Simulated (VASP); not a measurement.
# SrC2 (C2/c) in VASP: single point with PBEsol

Aim: the single point of SrC2 with PBEsol.

Program: VASP 6.6.1. These are calculated values, not measurements. Logs are shortened: lines on timing, memory, paths and dates and some standing lists are left out, and cuts for length are marked.

## 1. The cell of the first run

Symmetry: C2/c, No. 15, monoclinic system. Conventional cell: a = 7.094 Å, b = 4.455 Å, c = 7.657 Å, α = 90.00°, β = 108.07°, γ = 90.00°. Sr (site symmetry 2) has 10 C at 2.76 to 3.33 Å within 3.6 Å. Within 1.7 Å of C (site symmetry 1) lie 1 C at 1.26 Å.

## 2. Single point, PBEsol (biaxial strain in the a-b plane: +2.0 %)

Input file INCAR:

```
PREC = Accurate
ENCUT = 600
EDIFF = 1E-6
ISMEAR = 0
SIGMA = 0.02
LREAL = False
LASPH = True
NELM = 120
ALGO = Normal
ISIF = 2
LWAVE = False
LCHARG = False
GGA = PS
NBANDS = 48
GGA_COMPAT = False
```

Input file KPOINTS:

```
Automatic mesh
0
Gamma
  4 6 4
```

Input file POSCAR:

```
SrC2
1.0
    7.0941812701      0.0000000000      0.0000000000
    0.0000000000      4.4550934323      0.0000000000
   -2.3749221301      0.0000000000      7.2795157134
Sr C
4 8
Direct
    0.0000000000      0.1747269998      0.2500000000
    0.0000000000      0.8252730002      0.7500000000
    0.5000000000      0.6747269998      0.2500000000
    0.5000000000      0.3252730002      0.7500000000
    0.7767265504      0.6464262726      0.0590101972
    0.2232734496      0.6464262726      0.4409898028
    0.2232734496      0.3535737274      0.9409898028
    0.7767265504      0.3535737274      0.5590101972
    0.2767265504      0.1464262726      0.0590101972
    0.7232734496      0.1464262726      0.4409898028
    0.7232734496      0.8535737274      0.9409898028
    0.2767265504      0.8535737274      0.5590101972
```

Potentials or basis: VASP PAW PBE potentials, release 64 (Sr_sv, C).

Launch:

```
$ cat potpaw_PBE.64/Sr_sv/POTCAR potpaw_PBE.64/C/POTCAR > POTCAR
$ mpirun -np 1 vasp_std > vasp.out
```

OUTCAR:

```text
PREC = Accurate
   ENCUT = 600
   EDIFF = 1E-6
   ISMEAR = 0
   LREAL = False
   LASPH = True
   NELM = 120
   ISIF = 2
   GGA = PS

 ion  position               nearest neighbor table
   1  0.000  0.175  0.250-   5 2.76   6 2.76   9 2.79  10 2.79  11 2.94  12 2.94   5 2.96   6 2.96
                             7 3.33   8 3.33   2 4.13   2 4.13   3 4.19   3 4.19   3 4.19   3 4.19
   2  0.000  0.825  0.750-   7 2.76   8 2.76  11 2.79  12 2.79   9 2.94  10 2.94   7 2.96   8 2.96
                             5 3.33   6 3.33   1 4.13   1 4.13   4 4.19   4 4.19   4 4.19   4 4.19
   3  0.500  0.675  0.250-   9 2.76  10 2.76   5 2.79   6 2.79   7 2.94   8 2.94   9 2.96  10 2.96
                            11 3.33  12 3.33   4 4.13   4 4.13   1 4.19   1 4.19   1 4.19   1 4.19
   4  0.500  0.325  0.750-  11 2.76  12 2.76   7 2.79   8 2.79   5 2.94   6 2.94  11 2.96  12 2.96
                             9 3.33  10 3.33   3 4.13   3 4.13   2 4.19   2 4.19   2 4.19   2 4.19
   5  0.777  0.646  0.059-  11 1.26   1 2.76   3 2.79   4 2.94   1 2.96   2 3.33
   6  0.223  0.646  0.441-  12 1.26   1 2.76   3 2.79   4 2.94   1 2.96   2 3.33
   7  0.223  0.354  0.941-   9 1.26   2 2.76   4 2.79   3 2.94   2 2.96   1 3.33
   8  0.777  0.354  0.559-  10 1.26   2 2.76   4 2.79   3 2.94   2 2.96   1 3.33
   9  0.277  0.146  0.059-   7 1.26   3 2.76   1 2.79   2 2.94   3 2.96   4 3.33
  10  0.723  0.146  0.441-   8 1.26   3 2.76   1 2.79   2 2.94   3 2.96   4 3.33
  11  0.723  0.854  0.941-   5 1.26   4 2.76   2 2.79   1 2.94   4 2.96   3 3.33
  12  0.277  0.854  0.559-   6 1.26   4 2.76   2 2.79   1 2.94   4 2.96   3 3.33

  LATTYP: Found a simple monoclinic cell.
 ALAT       =     7.0941812701
 B/A-ratio  =     0.6279926129
 C/A-ratio  =     1.0793532584
 COS(beta)  =    -0.3101583561

  Lattice vectors:

 A1 = (   7.0941812701,   0.0000000000,   0.0000000000)
 A2 = (   0.0000000000,   4.4550934323,   0.0000000000)
 A3 = (  -2.3749221301,   0.0000000000,   7.2795157134)

Analysis of symmetry for initial positions (statically):
=====================================================================
 Subroutine PRICEL returns following result:

  LATTYP: Found a base centered monoclinic cell.
 ALAT       =     7.0941812701
 B/A-ratio  =     0.6279926129
 C/A-ratio  =     1.0793532584
 COS(beta)  =    -0.3101583561

  Lattice vectors:

 A1 = (   3.5470906350,  -2.2275467162,   0.0000000000)
 A2 = (   3.5470906350,   2.2275467161,   0.0000000000)
 A3 = (  -2.3749221301,   0.0000000000,   7.2795157134)

   2 primitive cells build up your supercell.

 Routine SETGRP: Setting up the symmetry group for a
 simple monoclinic supercell.

 Subroutine GETGRP returns: Found  4 space group operations
 (whereof  2 operations were pure point group operations)
 out of a pool of  4 trial point group operations.

The static configuration has the point symmetry S_2 .
 The point group associated with its full space group is C_2h.

Analysis of symmetry for dynamics (positions and initial velocities):
=====================================================================
 Subroutine PRICEL returns following result:

  LATTYP: Found a base centered monoclinic cell.
 ALAT       =     7.0941812701
 B/A-ratio  =     0.6279926129
 C/A-ratio  =     1.0793532584
 COS(beta)  =    -0.3101583561

  Lattice vectors:

 A1 = (   3.5470906350,  -2.2275467162,   0.0000000000)
 A2 = (   3.5470906350,   2.2275467161,   0.0000000000)
 A3 = (  -2.3749221301,   0.0000000000,   7.2795157134)

   2 primitive cells build up your supercell.

 Routine SETGRP: Setting up the symmetry group for a
 simple monoclinic supercell.

 Subroutine GETGRP returns: Found  4 space group operations
 (whereof  2 operations were pure point group operations)
 out of a pool of  4 trial point group operations.

The dynamic configuration has the point symmetry S_2 .
 The point group associated with its full space group is C_2h.

 Subroutine INISYM returns: Found  4 space group operations
 (whereof  2 operations are pure point group operations),
 and found     2 'primitive' translations

----------------------------------------------------------------------------------------

                                     Primitive cell

  volume of cell :     115.0354

  direct lattice vectors                    reciprocal lattice vectors
     3.547090635 -2.227546716  0.000000000     0.140960593 -0.224462184  0.045988009
     3.547090635  2.227546716  0.000000000     0.140960593  0.224462184  0.045988009
    -2.374922130  0.000000000  7.279515713     0.000000000  0.000000000  0.137371776

  length of vectors
     4.188533914  4.188533914  7.657127669     0.269013118  0.269013118  0.137371776

  position of ions in fractional coordinates (direct lattice)
     0.825273000  0.174727000  0.250000000
     0.174727000  0.825273000  0.750000000
     0.130300278  0.423152823  0.059010197
     0.576847177  0.869699722  0.440989803
     0.869699722  0.576847177  0.940989803
     0.423152823  0.130300278  0.559010197

  ion indices of the primitive-cell ions
   primitive index   ion index
                 1           1
                 2           2
                 3           9
                 4          10
                 5           7
                 6           8

----------------------------------------------------------------------------------------

 KPOINTS: Automatic mesh

Automatic generation of k-mesh.
 Grid dimensions read from file:
 generate k-points for:    4    6    4

 Generating k-lattice:

  Cartesian coordinates                     Fractional coordinates (reciprocal lattice)
     0.035240148  0.000000000  0.011497002     0.250000000  0.000000000  0.000000000
     0.000000000  0.037410364  0.000000000     0.000000000  0.166666667  0.000000000
     0.000000000  0.000000000  0.034342944     0.000000000  0.000000000  0.250000000

  Length of vectors
     0.037068168  0.037410364  0.034342944

  Shift w.r.t. Gamma in fractional coordinates (k-lattice)
     0.000000000  0.000000000  0.000000000

 Subroutine IBZKPT returns following result:
 ===========================================

 Found     40 irreducible k-points:

 Following reciprocal coordinates:
            Coordinates               Weight
  0.000000  0.000000  0.000000      1.000000
  0.250000  0.000000 -0.000000      2.000000
  0.500000  0.000000 -0.000000      1.000000
  0.000000  0.166667  0.000000      2.000000
  0.250000  0.166667 -0.000000      4.000000
  0.500000  0.166667 -0.000000      2.000000
[... 16 lines left out ...]
  0.500000  0.333333  0.250000      4.000000
 -0.250000  0.333333  0.250000      4.000000
 [... further k-points ...]
   k-points           NKPTS =     40   k-points in BZ     NKDIM =     40   number of bands    NBANDS=     48
   number of dos      NEDOS =    301   number of ions     NIONS =     12
   total plane-waves  NPLWV = 138240
   dimension x,y,z NGX =    60 NGY =   36 NGZ =   64
   dimension x,y,z NGXF=   120 NGYF=   72 NGZF=  128
   ions per type =               4   8
   NGX,Y,Z   is equivalent  to a cutoff of  14.06, 13.43, 13.90 a.u.
   NGXF,Y,Z  is equivalent  to a cutoff of  28.12, 26.87, 27.79 a.u.
 SYSTEM =  unknown system
   PREC   = accura    normal or accurate (medium, high low for compatibility)
   ISTART =      0    job   : 0-new  1-cont  2-samecut
   ICHARG =      2    charge: 1-file 2-atom 10-const
   ISPIN  =      1    spin polarized calculation?
   LNONCOLLINEAR =      F non collinear calculations
   LSORBIT =      F    spin-orbit coupling
   LASPH  =      T    aspherical Exc in radial PAW
   ENCUT  =  600.0 eV  44.10 Ry    6.64 a.u.  14.17  8.90 15.29*2*pi/ulx,y,z
   NELM   =    120;   NELMIN=  2; NELMDL= -5     # of ELM steps
   EDIFF  = 0.1E-05   stopping-criterion for ELM
   LREAL  =      F    real-space projection
   EDIFFG = 0.1E-04   stopping-criterion for IOM
   NSW    =      0    number of steps for IOM
   IBRION =     -1    ionic relax: 0-MD 1-quasi-New 2-CG
   NFREE  =      0    steps in history (QN), initial steepest desc. (CG)
   ISIF   =      2    stress and relaxation
   ISYM   =      2    0-nonsym 1-usesym 2-fastsym
   POTIM  = 0.5000    time-step for ionic-motion
   TEBEG  =    0.0;   TEEND  =   0.0 temperature during run
   PSTRESS=    0.0 pullay stress
   NELECT =      72.0000    total number of electrons
   NUPDOWN=      -1.0000    fix difference up-down
   EMIN   =  10.00;   EMAX   =-10.00  energy-range for DOS
   EFERMI =   0.00;   METHOD = LEGACY
   ISMEAR =     0;   SIGMA  =   0.02  broadening in eV -4-tet -1-fermi 0-gaus
   EFERMI_NEDOS =   21; number of points for ismear=-14 and -15
   IALGO  =     38    algorithm
   IMIX   =      4    mixing-type and parameters
     AMIX     =   0.40;   BMIX     =  1.00
     AMIX_MAG =   1.60;   BMIX_MAG =  1.00
  volume/ion in A,a.u.               =      19.17       129.38
  Fermi-wavevector in a.u.,A,eV,Ry     =   1.111472  2.100377 16.808225  1.235370
  Thomas-Fermi vector in A             =   2.248035
   LORBIT       =      0    0 simple, 1 ext, 2 COOP (PROOUT), +10 PAW based schemes
   GGA     = PS    functional components
   LHFCALC =     F    Hartree Fock is set to
   AEXX    =    0.0000 exact exchange contribution
   IVDW    =     0    specifies the selected vdW correction
   LEPSILON=     F    determine dielectric tensor
   LRPA    =     F    only Hartree local field effects (RPA)
 non-spin polarized calculation
 Gauss-broadening in eV      SIGMA  =   0.02
  energy-cutoff  :      600.00
  volume of cell :      230.07
 maximum number of plane-waves:      7712
 NGX is ok and might be reduce to    60
   NGX = 29   NGY = 17   NGZ = 31

 number of electron      71.9999994 magnetization

 Free energy of the ion-electron system (eV)
  ---------------------------------------------------
  ext. energy  EPLUGINS =         0.00000000
  ---------------------------------------------------
  free energy    TOTEN  =       -83.36918474 eV

  energy without entropy =      -83.36918474  energy(sigma->0) =      -83.36918474

 E-fermi :   0.3532     XC(G=0):  -9.1113

 val. band max:        0.2626058677   @ k =   0.0000   0.3333   0.0000
 cond. band min:       2.2718150036   @ k =   0.0000   0.0000   0.0000
 fundamental gap:      2.0092091359
 Fermi energy:         0.3532151787

 k-point     1 :       0.0000    0.0000    0.0000
  band No.  band energies     occupation
      1     -32.5493      2.00000
      2     -32.5349      2.00000
      3     -32.5300      2.00000
      4     -32.5243      2.00000
      5     -14.9661      2.00000
      6     -14.9169      2.00000
[... 40 lines left out ...]
     47       6.9883      0.00000
     48       7.0592      0.00000

 k-point     2 :       0.2500    0.0000   -0.0000
  band No.  band energies     occupation
      1     -32.5465      2.00000
      2     -32.5334      2.00000
      3     -32.5329      2.00000
      4     -32.5259      2.00000
      5     -14.9314      2.00000
      6     -14.8629      2.00000
[... 40 lines left out ...]
     47       7.0115      0.00000
     48       7.1171      0.00000

 k-point     3 :       0.5000    0.0000   -0.0000
  band No.  band energies     occupation
      1     -32.5397      2.00000
      2     -32.5397      2.00000
      3     -32.5296      2.00000
      4     -32.5296      2.00000
      5     -14.8506      2.00000
      6     -14.8506      2.00000
[... 40 lines left out ...]
     47       7.2310      0.00000
     48       7.2371      0.00000

 k-point     4 :       0.0000    0.1667    0.0000
  band No.  band energies     occupation
      1     -32.5471      2.00000
      2     -32.5335      2.00000
      3     -32.5302      2.00000
      4     -32.5244      2.00000
      5     -14.9354      2.00000
      6     -14.8822      2.00000
[... 958 lines left out ...]
     47       7.1221      0.00000
     48       7.2870      0.00000

 k-point    23 :       0.5000    0.3333    0.2500
  band No.  band energies     occupation
      1     -32.5361      2.00000
      2     -32.5345      2.00000
      3     -32.5298      2.00000
      4     -32.5281      2.00000
      5     -14.8753      2.00000
      6     -14.8551      2.00000
[... 40 lines left out ...]
     47       7.2474      0.00000
     48       7.3000      0.00000

 k-point    24 :      -0.2500    0.3333    0.2500
  band No.  band energies     occupation
      1     -32.5393      2.00000
      2     -32.5318      2.00000
      3     -32.5302      2.00000
      4     -32.5272      2.00000
      5     -14.8510      2.00000
      6     -14.8283      2.00000
[... 40 lines left out ...]
     47       7.0331      0.00000
     48       7.2188      0.00000

 [... further k-points ...]
[... 5 lines left out ...]
  --------------------------------------------------------------------------------------
  -------------------------------------------------------------------------------------
  Total       -2.4927370     -2.8832988     -1.1703312      0.0000000      0.0000000     -0.2813212
  in kB      -17.3590299    -20.0788411     -8.1500029      0.0000000      0.0000000     -1.9590768
  external PRESSURE =     -15.1959579 kB  Pullay stress =       0.0000000 kB

 VOLUME and BASIS-vectors are now :
 -----------------------------------------------------------------------------
  energy-cutoff  :      600.00
  volume of cell :      230.07
      direct lattice vectors                 reciprocal lattice vectors
     7.094181270  0.000000000  0.000000000     0.140960593  0.000000000  0.045988009
     0.000000000  4.455093432  0.000000000     0.000000000  0.224462184  0.000000000
    -2.374922130  0.000000000  7.279515713     0.000000000  0.000000000  0.137371776

 POSITION                                       TOTAL-FORCE (eV/Angst)
 -----------------------------------------------------------------------------------
     -0.59373      0.77843      1.81988         0.000000      0.093430     -0.000000
     -1.78119      3.67667      5.45964         0.000000     -0.093430     -0.000000
      2.95336      3.00597      1.81988         0.000000      0.093430     -0.000000
      1.76590      1.44912      5.45964         0.000000     -0.093430     -0.000000
      5.37009      2.87989      0.42957        -0.030165      0.128591     -0.194106
      0.53663      2.87989      3.21019         0.030165      0.128591      0.194106
     -0.65084      1.57520      6.84995         0.030165     -0.128591      0.194106
      4.18263      1.57520      4.06932        -0.030165     -0.128591     -0.194106
      1.82300      0.65234      0.42957        -0.030165      0.128591     -0.194106
      4.08372      0.65234      3.21019         0.030165      0.128591      0.194106
      2.89626      3.80275      6.84995         0.030165     -0.128591      0.194106
      0.63554      3.80275      4.06932        -0.030165     -0.128591     -0.194106
 -----------------------------------------------------------------------------------
    total drift:                               -0.000000      0.000000      0.000000

  FREE ENERGIE OF THE ION-ELECTRON SYSTEM (eV)
  ---------------------------------------------------
  free  energy   TOTEN  =       -83.3691847366 eV

  energy  without entropy=      -83.3691847366  energy(sigma->0) =      -83.36918474
```

Wall time 11 min (1 thread of Intel Xeon 8259CL, shared host); peak memory 0.63 GiB.

Results:

- Free energy: -83.3692 eV
- Pressure: -1.5 GPa
- Largest force: 0.235 eV/Å
- Band gap on the k mesh: 2.01 eV

Forces in eV/Å, atoms in the order of the input:
```
Sr   0.000  0.093  0.000
Sr   0.000 -0.093  0.000
Sr   0.000  0.093  0.000
Sr   0.000 -0.093  0.000
C   -0.030  0.129 -0.194
C    0.030  0.129  0.194
C    0.030 -0.129  0.194
C   -0.030 -0.129 -0.194
C   -0.030  0.129 -0.194
C    0.030  0.129  0.194
C    0.030 -0.129  0.194
C   -0.030 -0.129 -0.194
```

Stress tensor (GPa, compression positive):
```
-1.74  0.00 -0.20
 0.00 -2.01  0.00
-0.20  0.00 -0.82
```

Caveat: the cell differs from its parent crystal (biaxial strain in the a-b plane: +2.0 %); the PAW data sets were made with another functional, which shifts forces and pressure a little.
